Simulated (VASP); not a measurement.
# Band-edge properties of Sb2Au, part 3 of 3

Aim: the gap of Sb2Au, the masses at its band edges and their response to strain. The start is a cell from a database of measured crystal structures.

VASP 6.6.1, plane waves and PAW; the level of theory is named at each step.

Still holding for the runs below: This run has no spin polarisation. Its electron count is odd, so without a moment it is a metal by construction. The k-mesh is coarse for a metal.

So far. Step 3 (Bands on a dense mesh): At 8.9 GPa the cell is away from the equilibrium volume of this level: left free, it would expand. Step 5 (Orbitals for bands with HSE06): The run ends at a pressure of 9.04 GPa.

**6. Bands with HSE06**

This step: HSE06; plane waves and PAW (Sb, Au) (VASP 6.6.1).

A quarter of screened exact exchange corrects much of the semilocal gap error; its cost forces a coarser mesh.

Input file INCAR:

```
SYSTEM = Sb2Au
PREC = Accurate
ENCUT = 400
EDIFF = 1E-06
NELM = 100
ISMEAR = 0
SIGMA = 0.02
LREAL = .FALSE.
ALGO = Normal
LHFCALC = .TRUE.
AEXX = 0.25
GGA = PE
HFSCREEN = 0.2
LASPH = .TRUE.
NBANDS = 16
PRECFOCK = Fast
LORBIT = 11
LWAVE = .FALSE.
LCHARG = .FALSE.
KPAR = 4
ISIF = 2
```

Input file POSCAR:

```
Sb2Au
1.0
    0.0000000000      3.3280000000      3.3280000000
    3.3280000000      0.0000000000      3.3280000000
    3.3280000000      3.3280000000      0.0000000000
Sb Au
2 1
Direct
    0.2500000000      0.2500000000      0.2500000000
    0.7500000000      0.7500000000      0.7500000000
    0.0000000000      0.0000000000      0.0000000000
```

Input file KPOINTS:

```
Automatic mesh
0
Gamma
4 4 4
0 0 0
```

Input file KPOINTS_OPT:

```
Line mode
8
Line-mode
Reciprocal
  0.00000000   0.00000000   0.00000000 GAMMA
  0.50000000   0.00000000   0.50000000 X

  0.50000000   0.00000000   0.50000000 X
  0.50000000   0.25000000   0.75000000 W

  0.50000000   0.25000000   0.75000000 W
  0.37500000   0.37500000   0.75000000 K

  0.37500000   0.37500000   0.75000000 K
  0.00000000   0.00000000   0.00000000 GAMMA

  0.00000000   0.00000000   0.00000000 GAMMA
  0.50000000   0.50000000   0.50000000 L

  0.50000000   0.50000000   0.50000000 L
  0.62500000   0.25000000   0.62500000 U

  0.62500000   0.25000000   0.62500000 U
  0.50000000   0.25000000   0.75000000 W

  0.50000000   0.25000000   0.75000000 W
  0.50000000   0.50000000   0.50000000 L

  0.50000000   0.50000000   0.50000000 L
  0.37500000   0.37500000   0.75000000 K

  0.62500000   0.25000000   0.62500000 U
  0.50000000   0.00000000   0.50000000 X
```

PAW data sets: Sb and Au (PBE family, release 64).

The WAVECAR or CHGCAR of an earlier step is read.

The run is started by

```bash
mpirun -np 4 vasp_std
```

The program printed:

```text
[banner, memory and clock lines left out]
running    4 mpi-ranks, on    1 nodes
 distrk:  each k-point on    1 cores,    4 groups
 distr:  one band on    1 cores,    1 groups

 POSCAR found type information on POSCAR SbAu
 POSCAR found :  2 types and       3 ions
 LDA part: xc-table for (Slater+PW92), standard interpolation
 found WAVECAR, reading the header
 POSCAR, INCAR and KPOINTS ok, starting setup
 FFT: planning ... GRIDC
 FFT: planning ... GRID_SOFT
 FFT: planning ... GRID
 reading WAVECAR
 the WAVECAR file was read successfully
 initial charge from wavefunction
 entering main loop
       N       E                     dE             d eps       ncg     rms          rms(c)
DAV:   1    -0.131941547482E+02   -0.13194E+02   -0.31697E+00   256   0.118E+01    0.201E+01
DAV:   2    -0.131838919943E+02    0.10263E-01   -0.10811E-01   280   0.357E+00    0.131E+01
DAV:   3    -0.131848801236E+02   -0.98813E-03   -0.16458E-02   296   0.104E+00    0.805E+00
DAV:   4    -0.131844064371E+02    0.47369E-03   -0.14189E-03   296   0.348E-01    0.476E+00
DAV:   5    -0.131843253840E+02    0.81053E-04   -0.34290E-04   280   0.154E-01    0.282E+00
DAV:   6    -0.131843145663E+02    0.10818E-04   -0.39600E-05   280   0.414E-02    0.168E+00
DAV:   7    -0.131843172501E+02   -0.26838E-05   -0.14463E-05   288   0.265E-02    0.101E+00
DAV:   8    -0.131843226471E+02   -0.53970E-05   -0.34345E-06   272   0.109E-02    0.599E-01
DAV:   9    -0.131843294041E+02   -0.67570E-05   -0.91488E-07   208   0.633E-03    0.358E-01
DAV:  10    -0.131843332774E+02   -0.38733E-05   -0.45250E-07   152   0.479E-03    0.214E-01
DAV:  11    -0.131843351464E+02   -0.18689E-05   -0.15446E-07   152   0.310E-03    0.128E-01
DAV:  12    -0.131843360139E+02   -0.86753E-06   -0.55481E-08   144   0.190E-03
   1 F= -.13184336E+02 E0= -.13183774E+02  d E =-.112349E-02
 Start KPOINTS_OPT (optional k-point list driver)
k-point batch [1-8\80]
       N       E                     dE             ncg
DAV:   1     0.132188937897E+04   -0.95373E+03      256
DAV:   2     0.420177177859E+03   -0.90171E+03      296
DAV:   3     0.358183255595E+03   -0.61994E+02      320
DAV:   4     0.356143232950E+03   -0.20400E+01      296
DAV:   5     0.356102994366E+03   -0.40239E-01      336
DAV:   6     0.356101031243E+03   -0.19631E-02      320
DAV:   7     0.356100924672E+03   -0.10657E-03      248
DAV:   8     0.356100918500E+03   -0.61726E-05      232
DAV:   9     0.356100918112E+03   -0.38830E-06      216
[...]
k-point batch [73-80\80]
       N       E                     dE             ncg
DAV:   1     0.122447332099E+04   -0.31056E+04      264
DAV:   2     0.321080417113E+03   -0.90339E+03      288
DAV:   3     0.276171606150E+03   -0.44909E+02      304
DAV:   4     0.275338524117E+03   -0.83308E+00      312
DAV:   5     0.275329822215E+03   -0.87019E-02      344
DAV:   6     0.275329654458E+03   -0.16776E-03      304
DAV:   7     0.275329649153E+03   -0.53049E-05      312
DAV:   8     0.275329648955E+03   -0.19733E-06      232
```

The job ended after 6.6 min (4 MPI ranks of Intel Xeon 6975P-C (Granite Rapids), shared host; peak memory 1.1 GiB).

From OUTCAR (step 6):

```text
   k-points           NKPTS =      8   k-points in BZ     NKDIM =     64   number of bands    NBANDS=     16

   NELECT =      21.0000    total number of electrons

  exchange ACFDT corr.  =         0.00000000  see jH, gK, PRB 81, 115126

 E-fermi :   8.8817

 k-point     1 :       0.0000    0.0000    0.0000
  band No.  band energies     occupation
    ...
      6       2.2017      2.00000
      7       2.2017      2.00000
      8       8.2378      2.00000
      9       8.2379      2.00000
     10       8.2379      2.00000
     11       9.3240      0.00000
     12       9.3240      0.00000
     13       9.3240      0.00000
     14      10.9802      0.00000
     15      11.6233      0.00000
    ...

  Total        2.7561256      2.7561256      2.7561256      0.0000000      0.0000000      0.0000000
  in kB       59.9003876     59.9003876     59.9003876      0.0000000      0.0000000      0.0000000
  external PRESSURE =      59.9003876 kB  Pullay stress =       0.0000000 kB

 POSITION                                       TOTAL-FORCE (eV/Angst)
 -----------------------------------------------------------------------------------
      1.66400      1.66400      1.66400        -0.000000     -0.000000     -0.000000
      4.99200      4.99200      4.99200         0.000000      0.000000      0.000000
      0.00000      0.00000      0.00000        -0.000000     -0.000000      0.000000
 -----------------------------------------------------------------------------------
    total drift:                                0.000000      0.000000      0.000000

  FREE ENERGIE OF THE ION-ELECTRON SYSTEM (eV)
  ---------------------------------------------------
  free  energy   TOTEN  =       -13.1843360139 eV

  energy  without entropy=      -13.1832125253  energy(sigma->0) =      -13.18377427

[... 7 parts as in an earlier step ...]

[... 9 further parts left out ...]
```

The k-mesh is coarse for exact exchange; levels may shift by about 0.1 eV on a finer one. The PAW data sets were made with PBE, which is usual practice but a small mismatch for other functionals.

Numbers from this step:

```
SCF cycles              : 12
free energy (TOTEN)     : -13.18 eV
energy at zero smearing : -13.18 eV
Fermi energy            : 8.882 eV
pressure                : 5.990 GPa
```

Electronic bands along the path, in eV, zero at the Fermi level; # counts the bands kept:

```
          point     #6     #7     #8     #9    #10   #11   #12   #13
              Γ  -6.68  -0.64  -0.64  -0.64   0.44  0.44  0.44  2.10
0.57 of the way  -5.18  -5.01  -3.98  -3.98   0.88  1.63  2.62  2.62
              X  -6.36  -5.47  -5.47  -4.66   0.45  4.00  4.00  4.33
0.43 of the way  -6.49  -6.04  -5.22  -3.58   0.97  2.30  3.76  4.58
              W  -6.64  -6.50  -5.02  -0.94  -0.94  2.43  3.56  3.92
0.43 of the way  -6.66  -6.30  -4.94  -2.11   0.25  2.14  3.33  4.47
              K  -6.69  -6.03  -4.66  -3.10   1.67  1.88  2.29  4.17
0.43 of the way  -5.79  -5.62  -2.34  -1.72  -1.46  0.21  2.68  2.71
              Γ  -6.68  -0.64  -0.64  -0.64   0.44  0.44  0.44  2.10
0.43 of the way  -6.02  -3.30  -1.70  -1.70  -0.30  0.37  0.37  2.75
              L  -6.64  -2.91  -2.91  -2.80  -1.81  0.01  0.01  5.36
0.43 of the way  -6.64  -5.04  -3.50  -2.29  -0.66  0.74  1.50  3.92
              U  -6.69  -6.03  -4.66  -3.10   1.67  1.88  2.29  4.17
0.43 of the way  -6.70  -6.20  -4.87  -2.47   0.66  2.03  3.11  4.33
              W  -6.64  -6.50  -5.02  -0.94  -0.94  2.43  3.56  3.92
0.43 of the way  -6.67  -5.82  -4.30  -1.44  -1.03  2.29  2.44  3.32
              L  -6.64  -2.91  -2.91  -2.80  -1.81  0.01  0.01  5.36
0.43 of the way  -6.64  -5.04  -3.50  -2.29  -0.66  0.74  1.50  3.92
              K  -6.69  -6.03  -4.66  -3.10   1.67  1.88  2.29  4.17
      jump to U  -6.69  -6.03  -4.66  -3.10   1.67  1.88  2.29  4.17
0.57 of the way  -6.61  -5.77  -5.29  -4.09   0.72  3.32  3.51  4.37
              X  -6.36  -5.47  -5.47  -4.66   0.45  4.00  4.00  4.33
```

Of the projections kept (Sb, Au), the largest for each band there; the rest of the weight can lie on other orbitals:

```
point       #6       #7       #8       #9      #10      #11      #12      #13
    Γ  Au 0.99  Sb 0.53  Sb 0.53  Sb 0.53  Sb 0.70  Sb 0.70  Sb 0.70  Au 0.75
    X  Au 0.96  Sb 0.81  Sb 0.81  Au 0.78  Au 0.73  Sb 0.88  Sb 0.88  Sb 1.00
    W  Au 0.89  Au 0.99  Au 0.71  Sb 0.70  Sb 0.70  Au 0.57  Sb 1.00  Au 0.54
    K  Au 0.94  Au 0.90  Sb 0.63  Au 0.54  Sb 0.85  Au 0.58  Sb 0.83  Sb 0.93
    Γ  Au 0.99  Sb 0.53  Sb 0.53  Sb 0.53  Sb 0.70  Sb 0.70  Sb 0.70  Au 0.75
    L  Au 1.00  Sb 0.78  Sb 0.78  Au 0.55  Sb 0.96  Sb 0.60  Sb 0.60  Sb 0.61
```

**7. What came out**

* gap, PBE: none
* gap with spin-orbit coupling: none
* gap, HSE06 without spin-orbit coupling: none

In words: At this level the bands overlap or touch. Masses were not obtained, since there is no gap at this level. The strain response was not obtained, since there is no gap at this level.

[Lines on the potential files, build, host, timing and source positions are cut from VASP's logs without a mark.]

[Logs are printed without paths, hosts, clocks, repeated set-up lines and the standing remarks that a program may print on its own settings, such as how far it seeks lower states.]

[Hosts, paths, dates, database ids (printed as entryN), source tags and the programs' standing remarks are cut or masked in the printed files.]

[In band tables of VASP the shares of atoms and orbitals are scaled to a sum of 1 inside the atoms' spheres.]
